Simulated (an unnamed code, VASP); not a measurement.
# Cross-check of MnGaGe between VASP and the unnamed code, part 2 of 3

Aim: how closely do two programs agree when they are given the same cell, functional and k mesh? Of the first pair: The two relaxations start from unlike cells of this crystal (the structure described is the unnamed code's start), so only their ends are compared.

VASP 6.6.1 and the unnamed code.

So far: The structure; the unnamed code: relaxation of cell and atoms, PBEsol.

## (3) VASP: relaxation of cell and atoms, PBEsol

Level of this step: PBEsol, spin-polarised from a ferromagnetic start; plane waves and PAW (Mn_pv, Ga_d, Ge_d) (VASP).

Its own start cell and the same functional, mesh and smearing now go to VASP, with its own data sets.

Lines of VASP's logs that name or quote its potential files are left out.

INCAR reads:

```
SYSTEM = MnGaGe
PREC = Accurate
ENCUT = 500
EDIFF = 1E-07
NELM = 200
ISMEAR = 0
SIGMA = 0.1
LREAL = .FALSE.
ALGO = Normal
GGA = PS
NBANDS = 54
ISPIN = 2
MAGMOM = 1.7 1.7 -0.02 -0.02 -0.05 -0.05
LASPH = .TRUE.
LMAXMIX = 4
LORBIT = 11
LWAVE = .FALSE.
LCHARG = .FALSE.
ISIF = 3
IBRION = 2
NSW = 80
EDIFFG = -0.005
GGA_COMPAT = .FALSE.
NELMIN = 4
KPAR = 2
```

POSCAR reads:

```
MnGaGe
1.0
    3.8815881325      0.0000000000      0.0000000000
    0.0000000000      3.8815881325      0.0000000000
    0.0000000000      0.0000000000      5.7464649778
Mn Ga Ge
2 2 2
Direct
    0.0000000000      0.0000000000      0.0000000000
    0.4999998733      0.4999998733      0.0000000000
    0.0000000000      0.4999998733      0.7073057893
    0.4999998733      0.0000000000      0.2926942107
    0.0000000000      0.4999998733      0.2760896780
    0.4999998733      0.0000000000      0.7239103220
```

KPOINTS reads:

```
Automatic mesh
0
Gamma
8 8 6
0 0 0
```

Potentials, in the order of the species: Mn_pv, Ga_d and Ge_d (PBE family, release 64).

Run with:

```sh
mpirun -np 2 vasp_std
```

Numbers of over 12 decimals in the logs are rounded to 6 here.

Output:

```text
[banner, memory and clock lines left out]
running    2 mpi-ranks, on    1 nodes
 distrk:  each k-point on    1 cores,    2 groups
 distr:  one band on    1 cores,    1 groups

 POSCAR found type information on POSCAR MnGaGe
 POSCAR found :  3 types and       6 ions
|                                                                             |
|               ----> ADVICE to this user running VASP <----                  |
|                                                                             |
|     You enforced a specific xc type in the INCAR file but a different       |
|     [... a line on the potential file left out ...]
|     I HOPE YOU KNOW WHAT YOU ARE DOING!                                     |
|                                                                             |

 LDA part: xc-table for (Slater+PW92), standard interpolation
 POSCAR, INCAR and KPOINTS ok, starting setup
 FFT: planning ... GRIDC
 FFT: planning ... GRID_SOFT
 FFT: planning ... GRID
 WAVECAR not read
 entering main loop
       N       E                     dE             d eps       ncg     rms          rms(c)
DAV:   1     0.873550784300E+03    0.87355E+03   -0.35891E+04 16270   0.346E+03
DAV:   2     0.129438756289E+03   -0.74411E+03   -0.69742E+03 12960   0.866E+02
DAV:   3    -0.296649479887E+02   -0.15910E+03   -0.15326E+03 13526   0.246E+02
DAV:   4    -0.398543147658E+02   -0.10189E+02   -0.10081E+02 14780   0.685E+01
DAV:   5    -0.401545746519E+02   -0.30026E+00   -0.30004E+00 16144   0.131E+01    0.201E+01
DAV:   6    -0.448463402318E+02   -0.46918E+01   -0.40076E+01 13574   0.417E+01    0.296E+01
DAV:   7    -0.369124723649E+02    0.79339E+01   -0.18634E+01 14248   0.358E+01    0.599E+00
DAV:   8    -0.369311666408E+02   -0.18694E-01   -0.14831E+00 14644   0.589E+00    0.296E+00
DAV:   9    -0.368951294782E+02    0.36037E-01   -0.12271E-01 15360   0.213E+00    0.114E+00
DAV:  10    -0.368923447337E+02    0.27847E-02   -0.17288E-02 16476   0.659E-01    0.367E-01
DAV:  11    -0.368910442609E+02    0.13005E-02   -0.31426E-03 15028   0.291E-01    0.157E-01
DAV:  12    -0.368910796810E+02   -0.35420E-04   -0.59885E-04 16018   0.113E-01    0.730E-02
DAV:  13    -0.368911002936E+02   -0.20613E-04   -0.36329E-05 15776   0.332E-02    0.304E-02
DAV:  14    -0.368911030313E+02   -0.27377E-05   -0.80955E-06 15106   0.160E-02    0.106E-02
DAV:  15    -0.368911039497E+02   -0.91833E-06   -0.27796E-06 13774   0.803E-03    0.395E-03
DAV:  16    -0.368911041347E+02   -0.18497E-06   -0.18679E-07 11168   0.275E-03    0.132E-03
DAV:  17    -0.368911041467E+02   -0.12067E-07   -0.32341E-08  7750   0.126E-03
   1 F= -.36891104E+02 E0= -.36881762E+02  d E =-.368911E+02  mag=     3.3588
 curvature:   0.00 expect dE= 0.000E+00 dE for cont linesearch  0.000E+00
 trial: gam= 0.00000 g(F)=  0.290E-05 g(S)=  0.422E-04 ort = 0.000E+00 (trialstep = 0.100E+01)
 search vector abs. value=  0.451E-04
 bond charge predicted
       N       E                     dE             d eps       ncg     rms          rms(c)
DAV:   1    -0.368925439823E+02   -0.14398E-02   -0.16007E-02 14900   0.134E+00    0.329E-01
DAV:   2    -0.368935794771E+02   -0.10355E-02   -0.10715E-02 14072   0.861E-01    0.435E-01
DAV:   3    -0.368912146175E+02    0.23649E-02   -0.42384E-03 14256   0.561E-01    0.747E-02
DAV:   4    -0.368911211448E+02    0.93473E-04   -0.27820E-04 15770   0.112E-01    0.274E-02
DAV:   5    -0.368911125232E+02    0.86216E-05   -0.30580E-05 13546   0.430E-02    0.127E-02
DAV:   6    -0.368911102899E+02    0.22333E-05   -0.39182E-06 16778   0.162E-02    0.587E-03
DAV:   7    -0.368911102581E+02    0.31823E-07   -0.46049E-07 12902   0.525E-03
   2 F= -.36891110E+02 E0= -.36881800E+02  d E =-.611137E-05  mag=     3.3557
 trial-energy change:   -0.000006  1 .order   -0.000010   -0.000045    0.000024
 step:   0.5585(harm=  0.6497)  dis= 0.00011  next Energy=   -36.891116 (dE=-0.118E-04)
 reached required accuracy - stopping structural energy minimisation
```

From OUTCAR (step 3):

```text
ion  position               nearest neighbor table
   1  0.000  0.000  0.000-   5 2.51   6 2.51   5 2.51   6 2.51   3 2.57   4 2.57   4 2.57   3 2.57
                             2 2.74   2 2.74   2 2.74   2 2.74
   2  0.500  0.500  0.000-   5 2.51   6 2.51   5 2.51   6 2.51   3 2.57   4 2.57   4 2.57   3 2.57
                             1 2.74   1 2.74   1 2.74   1 2.74
   3  0.000  0.500  0.707-   5 2.48   2 2.57   1 2.57   1 2.57   2 2.57   6 2.75   6 2.75   6 2.75
                             6 2.75
   4  0.500  0.000  0.293-   6 2.48   2 2.57   1 2.57   1 2.57   2 2.57   5 2.75   5 2.75   5 2.75
                             5 2.75
   5  0.000  0.500  0.276-   3 2.48   2 2.51   1 2.51   1 2.51   2 2.51   4 2.75   4 2.75   4 2.75
                             4 2.75
   6  0.500  0.000  0.724-   4 2.48   2 2.51   1 2.51   1 2.51   2 2.51   3 2.75   3 2.75   3 2.75
                             3 2.75

  LATTYP: Found a simple tetragonal cell.
 ALAT       =     3.8815881325
 C/A-ratio  =     1.4804417114

 Subroutine GETGRP returns: Found 16 space group operations
 (whereof  8 operations were pure point group operations)

The static configuration has the point symmetry D_2d.
 The point group associated with its full space group is D_4h.

 Found     60 irreducible k-points:

   k-points           NKPTS =     60   k-points in BZ     NKDIM =     60   number of bands    NBANDS=     54

   dimension x,y,z NGX =    28 NGY =   28 NGZ =   42
   dimension x,y,z NGXF=    56 NGYF=   56 NGZF=   84

   ENCUT  =  500.0 eV  36.75 Ry    6.06 a.u.   7.08  7.08 10.48*2*pi/ulx,y,z

   NELECT =      80.0000    total number of electrons

 k-points in reciprocal lattice and weights: Automatic mesh
   0.00000000  0.00000000  0.00000000       0.003
   0.12500000  0.00000000  0.00000000       0.010
   0.25000000  0.00000000  0.00000000       0.010
   0.37500000  0.00000000  0.00000000       0.010
   0.50000000  0.00000000  0.00000000       0.005
   0.12500000  0.12500000  0.00000000       0.010
   0.25000000  0.12500000  0.00000000       0.021
   0.37500000  0.12500000  0.00000000       0.021
   0.50000000  0.12500000  0.00000000       0.010
[...]
0.50000000  0.37500000  0.50000000       0.010
   0.50000000  0.50000000  0.50000000       0.003

 average (electrostatic) potential at core
       1 -66.1129       2 -66.1129       3 -61.9642       4 -61.9642       5 -70.6677
       6 -70.6677

 E-fermi :   8.3090

 spin component 1
 k-point     1 :       0.0000    0.0000    0.0000
  band No.  band energies     occupation
    ...
     38       6.8583      1.00000
     39       6.9706      1.00000
     40       6.9706      1.00000
     41       7.5275      1.00000
     42       8.0706      0.99963
     43       8.7435      0.00000
     44      11.2344      0.00000
     45      11.2344      0.00000
     46      12.2095      0.00000
     47      12.3672      0.00000
    ...

 k-point     2 :       0.1250    0.0000    0.0000
  band No.  band energies     occupation
    ...
     37       6.6881      1.00000
     38       6.8934      1.00000
     39       6.9246      1.00000
     40       7.3551      1.00000
     41       7.4329      1.00000
     42       8.3298      0.38467
     43       8.6521      0.00000
     44      10.7332      0.00000
     45      11.2956      0.00000
     46      11.4372      0.00000
    ...

 k-point     3 :       0.2500    0.0000    0.0000
  band No.  band energies     occupation
    ...
     37       6.6729      1.00000
     38       6.7346      1.00000
     39       6.9847      1.00000
     40       7.1608      1.00000
     41       7.5189      1.00000
     42       8.3723      0.18558
     43       8.5313      0.00083
     44      10.5769      0.00000
     45      10.7268      0.00000
     46      11.3238      0.00000
    ...

 k-point     4 :       0.3750    0.0000    0.0000
  band No.  band energies     occupation
    ...
     38       6.6401      1.00000
     39       6.8969      1.00000
     40       6.9940      1.00000
     41       7.2180      1.00000
     42       7.9017      1.00000
     43       8.7126      0.00000
     44      10.4909      0.00000
     45      10.5404      0.00000
     46      11.5442      0.00000
     47      11.9028      0.00000
    ...

 k-point     5 :       0.5000    0.0000    0.0000
  band No.  band energies     occupation
    ...
     38       6.3252      1.00000
     39       6.9003      1.00000
     40       6.9003      1.00000
     41       7.4603      1.00000
     42       7.4603      1.00000
     43       9.4074      0.00000
     44       9.4074      0.00000
     45      10.9620      0.00000
     46      10.9620      0.00000
     47      13.0532      0.00000
    ...

 k-point     6 :       0.1250    0.1250    0.0000
  band No.  band energies     occupation
    ...
     37       6.6970      1.00000
     38       6.9611      1.00000
     39       7.1906      1.00000
     40       7.3534      1.00000
     41       7.5763      1.00000
     42       8.5031      0.00303
     43       8.6013      0.00002
     44       9.9813      0.00000
     45      11.3406      0.00000
     46      11.6569      0.00000
    ...

  Total        0.0250480      0.0250480      0.0282048      0.0000000      0.0000000      0.0000000
  in kB        0.4639792      0.4639792      0.5224534      0.0000000      0.0000000      0.0000000
  external PRESSURE =       0.4834706 kB  Pullay stress =       0.0000000 kB

  energy-cutoff  :      500.00
  volume of cell :       86.49
      direct lattice vectors                 reciprocal lattice vectors
     3.880164716  0.000000000  0.000000000     0.257721018  0.000000000  0.000000000
     0.000000000  3.880164716  0.000000000     0.000000000  0.257721018  0.000000000
     0.000000000  0.000000000  5.744941694     0.000000000  0.000000000  0.174066170

 POSITION                                       TOTAL-FORCE (eV/Angst)
 -----------------------------------------------------------------------------------
      3.88016      0.00000      0.00000         0.000000      0.000000      0.000000
      1.94008      1.94008      0.00000        -0.000000      0.000000      0.000000
      3.88016      1.94008      4.06326        -0.000000      0.000000     -0.004997
      1.94008      0.00000      1.68168         0.000000      0.000000      0.004997
      3.88016      1.94008      1.58592         0.000000      0.000000      0.000433
      1.94008      0.00000      4.15902        -0.000000      0.000000     -0.000433
 -----------------------------------------------------------------------------------
    total drift:                                0.000608      0.000608     -0.000000

  FREE ENERGIE OF THE ION-ELECTRON SYSTEM (eV)
  ---------------------------------------------------
  free  energy   TOTEN  =       -36.8911102581 eV

  energy  without entropy=      -36.8724893432  energy(sigma->0) =      -36.88179980

 reached required accuracy - stopping structural energy minimisation

 total charge
# of ion       s       p       d       tot
------------------------------------------
    1        0.309   6.319   5.242  11.870
    2        0.309   6.319   5.242  11.870
    3        0.905   0.826  10.010  11.740
    4        0.905   0.826  10.010  11.740
    5        1.119   1.270  10.071  12.460
    6        1.119   1.270  10.071  12.460
--------------------------------------------------
tot          4.664  16.829  50.646  72.138

 magnetization (x)
# of ion       s       p       d       tot
------------------------------------------
    1        0.008   0.018   1.716   1.742
    2        0.008   0.018   1.716   1.742
    3       -0.014  -0.022   0.005  -0.031
    4       -0.014  -0.022   0.005  -0.031
    5       -0.008  -0.059   0.006  -0.061
    6       -0.008  -0.059   0.006  -0.061
--------------------------------------------------
tot         -0.027  -0.127   3.454   3.301

[... 6 further parts left out ...]
```

CONTCAR:

```
MnGaGe
   1.00000000000000
     3.8801647162159703    0.0000000000000000    0.0000000000000000
     0.0000000000000000    3.8801647162159703    0.0000000000000000
     0.0000000000000000    0.0000000000000000    5.7449416940065419
  Mn              Ga              Ge
     2     2     2
Direct
     1.0000000000000000    0.0000000000000000    0.0000000000000000
     0.4999998732999984    0.4999998732999984    0.0000000000000000
     1.0000000000000000    0.4999998732999984    0.7072759883998434
     0.4999998732999984    0.0000000000000000    0.2927240116001565
     1.0000000000000000    0.4999998732999984    0.2760546349687562
     0.4999998732999984    0.0000000000000000    0.7239453650312437
```

The magnetic state follows from one typed start and may not be the lowest.

## (4) Comparison

Known differences besides the potentials themselves: VASP starts from the moments at which the unnamed code ended; the data sets hold 84 valence electrons in the unnamed code (on its default PAW (the set named soft_2) files) and 80 in VASP; the cutoff is 420 eV in the unnamed code and 500 eV in VASP; the unnamed code makes its cores anew for this functional, VASP keeps those of its PBE data sets; the unnamed code adds a Pulay correction to the stress that steers its cell, VASP none; site moments are counted in spheres of each program's own size. Total energies have different zeros and are not compared.

The two programs side by side:

```
                                         quantity  unnamed  VASP  difference
                                      volume (Å³)   86.47  86.49     -0.02 %
edge a after relaxation, in the typed setting (Å)   3.880  3.880     -0.01 %
edge c after relaxation, in the typed setting (Å)   5.744  5.745     -0.01 %
                                total moment (μB)    3.35   3.36       -0.01
                               moment on Mn1 (μB)    1.70   1.74       -0.04
                               moment on Mn2 (μB)    1.70   1.74       -0.04
                               moment on Ge6 (μB)   -0.05  -0.06       +0.01
                               moment on Ge5 (μB)   -0.05  -0.06       +0.01
```

## (5) the unnamed code: relaxation of cell and atoms, PBE

The relaxed volume is the usual yardstick between codes: in a stiff, nearly cubic crystal its relative difference is about their pressure difference at one cell divided by the bulk modulus.

The cell is taken from a series of runs on this material, whose earlier steps may have relaxed, scaled, displaced or heated it; both programs get it as it stands.

input.yaml reads:

```yaml
crystal:
  lattice:
    - [3.945957, 0.0, 0.0]
    - [0.0, 3.945957, 0.0]
    - [0.0, 0.0, 5.910882]
  atoms:
    - { symbol: Mn, position: [0.0, 0.0, 0.0], spin: 4.0 }
    - { symbol: Mn, position: [0.5, 0.5, 0.0], spin: 4.0 }
    - { symbol: Ga, position: [0.0, 0.5, 0.703773] }
    - { symbol: Ga, position: [0.5, 0.0, 0.296227] }
    - { symbol: Ge, position: [0.0, 0.5, 0.280947] }
    - { symbol: Ge, position: [0.5, 0.0, 0.719053] }
kpoints:
  mp_grid: { grid: [8, 8, 6] }
hamiltonian:
  xc: pbe
scf:
  occupations: { method: gaussian, width: 0.1 }
output:
  forces: true
  stress: true
  eigenvalues: true
  populations: true
magnetization:
  spin_polarized: true
relax:
  adjacent_minimum: "off"
  f_tol: 0.005
  max_steps: 60
  cell: { stress_tol: 0.03 }
```

Run with:

```sh
dft run input.yaml --threads 4 --pin off --max-ram 16384MiB --backend cpu --events-out ev --progress --plain --runs-dir out
```

Output:

```text
[...]
Crystal: 6 atoms, lattice volume = 92.036 Å³
Basis set: ecut = 420 eV, 1803 PW (Γ), exchange–correlation on 54×54×80 points (8 copies of the dense FFT grid, shifted against one another)
Bands: 56, of which v1, the nominal top of the filled ones, is band 42 counted from 1 (41 counted from 0)
Symmetry: 16 space group operations
[...]
- { symbol: Ge, position: [0, 0.5, 0.278286] }
    - { symbol: Ge, position: [0.5, 0, 0.721714] }
--- Löwdin populations: 6 sites ---
  site symbol       q [e]    m [muB]
     0     Mn     14.4629     2.1460
     1     Mn     14.4629     2.1460
     2     Ga     13.2824    -0.0607
     3     Ga     13.2824    -0.0607
     4     Ge     14.0996    -0.1199
     5     Ge     14.0996    -0.1199
  spilling = 0.003696 (of n_electrons = 84.000000)
[key lines of the parts left out:]
SCF converged after 11 iterations
Magnetization: 3.9329 μB (43.9665 up, 40.0335 down)
Free energy (F): -23954.306076 eV
Fermi energy:    13.802271 eV
P = ⅓ Tr σ = 0.0039 GPa (0.039 kbar)
```

Elapsed: 89 s, on 4 threads of Arm Neoverse V1, shared host; peak memory 0.82 GiB.

(Part 2 of 3 ends here.)

[Lines on the potential files, build, host, timing and source positions are cut from VASP's logs without a mark.]

[Logs are printed without paths, hosts, clocks, repeated set-up lines and the standing remarks that a program may print on its own settings, such as how far it seeks lower states.]

[Hosts, paths, dates, database ids (printed as entryN), source tags and the programs' standing remarks are cut or masked in the printed files.]

[VASP runs that did not converge can be left out without a line of their own.]
